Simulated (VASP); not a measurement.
What does VASP 6.6.1 with LDA (Ceperley-Alder, Perdew-Zunger), VASP's LDA PAW potentials (set 64) give for Fe₂O₃ (corundum)?

```yaml
space_group: R-3c (167)
cell: a = 4.6343 Å, b = 4.6343 Å, c = 13.3319 Å, α = 90.00°, β = 90.00°, γ = 120.00°
volume_per_atom: 8.27 Å³/atom
band gap (over mesh and band path): none (metal, semimetal or under 0.01 eV)
cell_moment: 0.00 μB
density: 6.42 g/cm³
```
Measured: a 5.034 Å (computed value off by -7.9 %), c 13.752 Å (computed value off by -3.1 %), as given by Haibo Guo et al., Physical Review B (2011), arXiv:1101.3105. The calculation is for a static lattice, while the measured a, c hold thermal and zero-point effects, which are part of the difference.

The compound is Fe2O3 in the corundum structure. It was relaxed first, which changed the volume by -18 %. The run is antiferromagnetic and in a low-spin state, with about 1.1 μB on each Fe, whereas real hematite is a high-spin antiferromagnetic insulator. The short lattice constants and the missing gap belong to this low-spin state; no high-spin solution is shown for comparison. Symmetry was kept, so distortions that lower it aren't found.
